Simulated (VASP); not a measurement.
# MgF2 (Sellaite) under strain

Aim: follow the gap and pressure of MgF2 (Sellaite) through compression, expansion and shear. All runs use LDA. Left out of this account: 1 further run (fields: a reference on another mesh). The start is a cell from a database of measured crystal structures.

Calculated with VASP 6.6.1; LDA; plane waves and PAW (Mg, F).

## Step 1: The structure

The structure is tetragonal, space group P4_2/mnm (No. 136). The conventional cell has a = 4.625 Å, b = 4.625 Å, c = 3.052 Å, α = 90.00°, β = 90.00°, γ = 90.00°. Nearest to Mg lie 6 F at 1.98 to 2.00 Å. Nearest to F lie 3 Mg at 1.98 to 2.00 Å. Farther neighbours and most contacts between anions are not listed.

## Step 2: Bands, cell as listed

Levels along the symmetry lines show where the bands peak and cross; KPOINTS_OPT computes them in the converged potential. LDA, the lowest rung, knows the local density alone.

INCAR

```
SYSTEM = MgF2
PREC = Accurate
ENCUT = 520
EDIFF = 1E-06
NELM = 100
ISMEAR = -1
SIGMA = 0.05
LREAL = .FALSE.
ALGO = Normal
GGA = CA
NBANDS = 32
LORBIT = 11
LWAVE = .FALSE.
LCHARG = .FALSE.
KPAR = 4
```

POSCAR

```
MgF2
1.0
    4.6250000000      0.0000000000      0.0000000000
    0.0000000000      4.6250000000      0.0000000000
    0.0000000000      0.0000000000      3.0520000000
Mg F
2 4
Direct
    0.0000000000      0.0000000000      0.0000000000
    0.5000000000      0.5000000000      0.5000000000
    0.3030000000      0.3030000000      0.0000000000
    0.1970000000      0.8030000000      0.5000000000
    0.6970000000      0.6970000000      0.0000000000
    0.8030000000      0.1970000000      0.5000000000
```

KPOINTS

```
Automatic mesh
0
Gamma
5 5 8
0 0 0
```

KPOINTS_OPT

```
Line mode
16
Line-mode
Reciprocal
  0.00000000   0.00000000   0.00000000 GAMMA
  0.00000000   0.50000000   0.00000000 X

  0.00000000   0.50000000   0.00000000 X
  0.50000000   0.50000000   0.00000000 M

  0.50000000   0.50000000   0.00000000 M
  0.00000000   0.00000000   0.00000000 GAMMA

  0.00000000   0.00000000   0.00000000 GAMMA
  0.00000000   0.00000000   0.50000000 Z

  0.00000000   0.00000000   0.50000000 Z
  0.00000000   0.50000000   0.50000000 R

  0.00000000   0.50000000   0.50000000 R
  0.50000000   0.50000000   0.50000000 A

  0.50000000   0.50000000   0.50000000 A
  0.00000000   0.00000000   0.50000000 Z

  0.00000000   0.50000000   0.00000000 X
  0.00000000   0.50000000   0.50000000 R

  0.50000000   0.50000000   0.00000000 M
  0.50000000   0.50000000   0.50000000 A
```

The projector-augmented-wave data sets are Mg and F (LDA family, release 64).

The run is started by

```sh
$ mpirun -np 4 vasp_std
```

What it wrote:

```text
[banner, memory and clock lines left out]
running    4 mpi-ranks, on    1 nodes
 distrk:  each k-point on    1 cores,    4 groups
 distr:  one band on    1 cores,    1 groups

 POSCAR found type information on POSCAR MgF
 POSCAR found :  2 types and       6 ions
 LDA part: xc-table for (Slater(with rela. corr.)+CA(PZ))
 , standard interpolation
 POSCAR, INCAR and KPOINTS ok, starting setup
 FFT: planning ... GRIDC
 FFT: planning ... GRID_SOFT
 FFT: planning ... GRID
 WAVECAR not read
 entering main loop
       N       E                     dE             d eps       ncg     rms          rms(c)
DAV:   1     0.134998175800E+03    0.13500E+03   -0.17297E+04  2072   0.939E+02
DAV:   2    -0.318242942534E+02   -0.16682E+03   -0.16176E+03  2304   0.239E+02
DAV:   3    -0.375325473675E+02   -0.57083E+01   -0.56876E+01  2320   0.389E+01
DAV:   4    -0.375581224049E+02   -0.25575E-01   -0.25574E-01  2088   0.294E+00
DAV:   5    -0.375582417435E+02   -0.11934E-03   -0.11934E-03  2320   0.185E-01    0.947E+00
DAV:   6    -0.350977874783E+02    0.24605E+01   -0.57193E+00  2080   0.152E+01    0.287E+00
DAV:   7    -0.350457489956E+02    0.52038E-01   -0.60323E-02  2064   0.137E+00    0.179E+00
DAV:   8    -0.350163698780E+02    0.29379E-01   -0.37938E-02  2200   0.154E+00    0.227E-01
DAV:   9    -0.350160867163E+02    0.28316E-03   -0.37988E-04  2216   0.125E-01    0.132E-01
DAV:  10    -0.350160698199E+02    0.16896E-04   -0.17105E-04  2200   0.829E-02    0.184E-02
DAV:  11    -0.350160657910E+02    0.40289E-05   -0.12206E-05  2256   0.239E-02    0.441E-03
DAV:  12    -0.350160657859E+02    0.50868E-08   -0.16108E-07  1368   0.344E-03
   1 F= -.35016066E+02 E0= -.35016066E+02  d E =-.212234E-10
 Start KPOINTS_OPT (optional k-point list driver)
k-point batch [1-30\144]
       N       E                     dE             ncg
DAV:   1    -0.199547837879E+04   -0.15709E+05     2008
DAV:   2    -0.722031306819E+04   -0.52248E+04     2304
DAV:   3    -0.741434030290E+04   -0.19403E+03     2384
DAV:   4    -0.741520218448E+04   -0.86188E+00     2000
DAV:   5    -0.741520606781E+04   -0.38833E-02     2312
DAV:   6    -0.741520608934E+04   -0.21524E-04     2008
DAV:   7    -0.741520608947E+04   -0.13016E-06     1840
[...]
k-point batch [121-144\144]
       N       E                     dE             ncg
DAV:   1     0.209269080283E+04   -0.28462E+05     1640
DAV:   2    -0.188442402636E+04   -0.39771E+04     1872
DAV:   3    -0.203180421932E+04   -0.14738E+03     1856
DAV:   4    -0.203249235448E+04   -0.68814E+00     1640
DAV:   5    -0.203249552701E+04   -0.31725E-02     1824
DAV:   6    -0.203249554490E+04   -0.17896E-04     1640
DAV:   7    -0.203249554502E+04   -0.11840E-06     1432
```

The job ended after 17 s (4 MPI ranks of AMD EPYC 9R45, shared host; peak memory 0.83 GiB).

The logs omit lines about the potential files and the build; timing stands in the text.

OUTCAR, selected parts (step 2):

```text
ion  position               nearest neighbor table
   1  0.000  0.000  0.000-   3 1.98   5 1.98   4 2.00   6 2.00   4 2.00   6 2.00   2 3.61   2 3.61
                             2 3.61   2 3.61   2 3.61   2 3.61   2 3.61   2 3.61
   2  0.500  0.500  0.500-   4 1.98   6 1.98   5 2.00   3 2.00   3 2.00   5 2.00   1 3.61   1 3.61
                             1 3.61   1 3.61   1 3.61   1 3.61   1 3.61   1 3.61
   3  0.303  0.303  0.000-   1 1.98   2 2.00   2 2.00
   4  0.197  0.803  0.500-   2 1.98   1 2.00   1 2.00
   5  0.697  0.697  0.000-   1 1.98   2 2.00   2 2.00
   6  0.803  0.197  0.500-   2 1.98   1 2.00   1 2.00

  LATTYP: Found a simple tetragonal cell.
 ALAT       =     4.6250000000
 C/A-ratio  =     0.6598918919

 Subroutine GETGRP returns: Found 16 space group operations
 (whereof  8 operations were pure point group operations)

The static configuration has the point symmetry D_2h.
 The point group associated with its full space group is D_4h.

 Found     30 irreducible k-points:

   k-points           NKPTS =     30   k-points in BZ     NKDIM =     30   number of bands    NBANDS=     32

   dimension x,y,z NGX =    36 NGY =   36 NGZ =   24
   dimension x,y,z NGXF=    72 NGYF=   72 NGZF=   48

   ENCUT  =  520.0 eV  38.22 Ry    6.18 a.u.   8.60  8.60  5.67*2*pi/ulx,y,z

   NELECT =      32.0000    total number of electrons

 k-points in reciprocal lattice and weights: Automatic mesh
   0.00000000  0.00000000  0.00000000       0.005
   0.20000000  0.00000000  0.00000000       0.020
   0.40000000  0.00000000  0.00000000       0.020
   0.20000000  0.20000000  0.00000000       0.020
   0.40000000  0.20000000  0.00000000       0.040
   0.40000000  0.40000000  0.00000000       0.020
   0.00000000  0.00000000  0.12500000       0.010
   0.20000000  0.00000000  0.12500000       0.040
   0.40000000  0.00000000  0.12500000       0.040
[...]
0.40000000  0.20000000  0.50000000       0.040
   0.40000000  0.40000000  0.50000000       0.020

 average (electrostatic) potential at core
       1 -38.1361       2 -38.1361       3 -77.4080       4 -77.4080       5 -77.4080
       6 -77.4080

 E-fermi :  -0.5322

 k-point     1 :       0.0000    0.0000    0.0000
  band No.  band energies     occupation
    ...
     12      -2.8404      2.00000
     13      -2.3312      2.00000
     14      -1.9159      2.00000
     15      -1.9159      2.00000
     16      -1.5877      2.00000
     17       5.1656      0.00000
     18      10.2367      0.00000
     19      10.2367      0.00000
     20      11.6692      0.00000
     21      12.4294      0.00000
    ...

 k-point     2 :       0.2000    0.0000    0.0000
  band No.  band energies     occupation
    ...
     12      -2.7926      2.00000
     13      -2.3802      2.00000
     14      -2.2709      2.00000
     15      -1.9457      2.00000
     16      -1.6877      2.00000
     17       5.6627      0.00000
     18       9.5869      0.00000
     19      10.4874      0.00000
     20      11.8040      0.00000
     21      12.8208      0.00000
    ...

 k-point     3 :       0.4000    0.0000    0.0000
  band No.  band energies     occupation
    ...
     12      -2.9509      2.00000
     13      -2.6665      2.00000
     14      -2.5087      2.00000
     15      -1.9929      2.00000
     16      -1.9056      2.00000
     17       6.8606      0.00000
     18       8.2915      0.00000
     19      11.1280      0.00000
     20      11.7220      0.00000
     21      13.3789      0.00000
    ...

  Total       -2.5227018     -2.5227018     -2.5770538      0.0000000      0.0000000      0.0000000
  in kB      -61.9110955    -61.9110955    -63.2449816      0.0000000      0.0000000      0.0000000
  external PRESSURE =     -62.3557242 kB  Pullay stress =       0.0000000 kB

  energy-cutoff  :      520.00
  volume of cell :       65.28
      direct lattice vectors                 reciprocal lattice vectors
     4.625000000  0.000000000  0.000000000     0.216216216  0.000000000  0.000000000
     0.000000000  4.625000000  0.000000000     0.000000000  0.216216216  0.000000000
     0.000000000  0.000000000  3.052000000     0.000000000  0.000000000  0.327653997

 POSITION                                       TOTAL-FORCE (eV/Angst)
 -----------------------------------------------------------------------------------
      0.00000      0.00000      0.00000         0.000000     -0.000000      0.000000
      2.31250      2.31250      1.52600         0.000000     -0.000000      0.000000
      1.40137      1.40137      0.00000         0.030995      0.030995     -0.000000
      0.91113      3.71387      1.52600        -0.030995      0.030995     -0.000000
      3.22363      3.22363      0.00000        -0.030995     -0.030995      0.000000
      3.71387      0.91113      1.52600         0.030995     -0.030995      0.000000
 -----------------------------------------------------------------------------------
    total drift:                                0.000000     -0.000000     -0.000000

  FREE ENERGIE OF THE ION-ELECTRON SYSTEM (eV)
  ---------------------------------------------------
  free  energy   TOTEN  =       -35.0160657859 eV

  energy  without entropy=      -35.0160657859  energy(sigma->0) =      -35.01606579

 total charge
# of ion       s       p       d       tot
------------------------------------------
    1        0.131   0.167   0.078   0.376
    2        0.131   0.167   0.078   0.376
    3        1.721   4.403   0.000   6.124
    4        1.721   4.403   0.000   6.124
    5        1.721   4.403   0.000   6.124
    6        1.721   4.403   0.000   6.124
--------------------------------------------------
tot          7.147  17.946   0.156  25.249

[... 3 further parts left out ...]
```

At this level the cell is under a tension of 6.2 GPa, so at these settings it is away from equilibrium.

Numbers from this step:

| Property | Result |
| --- | --- |
| SCF cycles | 12 |
| electrons | 32 |
| bands | 32 |
| irreducible k-points | 30 |
| symmetry operations | 16 |
| free energy (TOTEN) | -35.02 eV |
| Fermi energy | -0.5322 eV |
| pressure | -6.236 GPa |
| metallic | no |
| least gap on mesh and path | 6.753 eV |
| least direct gap on mesh and path | 6.753 eV |
| valence top at k | 0, 0, 0 |
| conduction bottom at k | 0, 0, 0 |
| least direct gap at k | 0, 0, 0 |

Electronic bands along the path, in eV, zero at the valence-band top; v1 is the highest filled band, c1 the lowest empty one:

```
          point     v4     v3     v2     v1     c1     c2     c3     c4
              Γ  -0.74  -0.33  -0.33   0.00   6.75  11.82  11.82  13.26
0.47 of the way  -0.81  -0.80  -0.37  -0.13   7.42  10.98  12.16  13.41
              X  -1.00  -1.00  -0.39  -0.39   9.16   9.16  13.06  13.06
0.47 of the way  -1.08  -1.08  -0.51  -0.51   9.59   9.59  12.39  12.39
              M  -0.98  -0.98  -0.80  -0.80  10.86  10.86  10.92  10.92
0.47 of the way  -1.12  -0.92  -0.53  -0.32   8.31  11.22  11.28  13.19
              Γ  -0.74  -0.33  -0.33   0.00   6.75  11.82  11.82  13.26
0.47 of the way  -1.60  -0.51  -0.51  -0.27   8.22  12.93  12.93  13.62
              Z  -1.19  -1.19  -0.88  -0.88  11.47  11.47  14.51  14.51
0.53 of the way  -0.95  -0.95  -0.78  -0.78  11.79  11.79  13.97  13.97
              R  -0.76  -0.76  -0.68  -0.68  12.35  12.35  13.07  13.07
0.47 of the way  -0.74  -0.74  -0.59  -0.59  12.47  12.47  13.08  13.08
              A  -0.62  -0.62  -0.49  -0.49  12.89  12.89  12.90  12.90
0.53 of the way  -0.93  -0.81  -0.74  -0.74  11.87  11.97  13.90  14.22
              Z  -1.19  -1.19  -0.88  -0.88  11.47  11.47  14.51  14.51
      jump to X  -1.00  -1.00  -0.39  -0.39   9.16   9.16  13.06  13.06
0.53 of the way  -0.94  -0.94  -0.50  -0.50  10.46  10.46  14.22  14.22
              R  -0.76  -0.76  -0.68  -0.68  12.35  12.35  13.07  13.07
      jump to M  -0.98  -0.98  -0.80  -0.80  10.86  10.86  10.92  10.92
0.47 of the way  -0.72  -0.72  -0.66  -0.66  11.62  11.62  11.72  11.72
              A  -0.62  -0.62  -0.49  -0.49  12.89  12.89  12.90  12.90
```

Of the projections kept (Mg, F), the largest for each band there; the rest of the weight can lie on other orbitals:

```
point      v4      v3      v2      v1       c1       c2       c3       c4
    Γ  F 0.98  F 1.00  F 1.00  F 1.00  Mg 0.50  Mg 0.61  Mg 0.61  Mg 0.92
    X  F 0.98  F 0.98  F 1.00  F 1.00   F 0.62   F 0.62  Mg 0.65  Mg 0.65
    M  F 0.98  F 0.98  F 0.99  F 0.99  Mg 0.50  Mg 0.50   F 0.78   F 0.78
    Γ  F 0.98  F 1.00  F 1.00  F 1.00  Mg 0.50  Mg 0.61  Mg 0.61  Mg 0.92
    Z  F 1.00  F 1.00  F 0.99  F 0.99   F 0.69   F 0.69   F 0.67   F 0.67
    R  F 0.98  F 0.98  F 1.00  F 1.00   F 0.66   F 0.66   F 0.61   F 0.61
```

The gap is 6.75 eV, direct at Γ.

[end of part 1 of 4]

[Lines on the potential files, build, host, timing and source positions are cut from VASP's logs without a mark.]

[Logs are printed without paths, hosts, clocks, repeated set-up lines and the standing remarks that a program may print on its own settings, such as how far it seeks lower states.]

[Hosts, paths, dates, database ids (printed as entryN), source tags and the programs' standing remarks are cut or masked in the printed files.]

[A measured line is paired with the nearest computed mode of its activity, which favours agreement.]

[In band tables of VASP the shares of atoms and orbitals are scaled to a sum of 1 inside the atoms' spheres.]
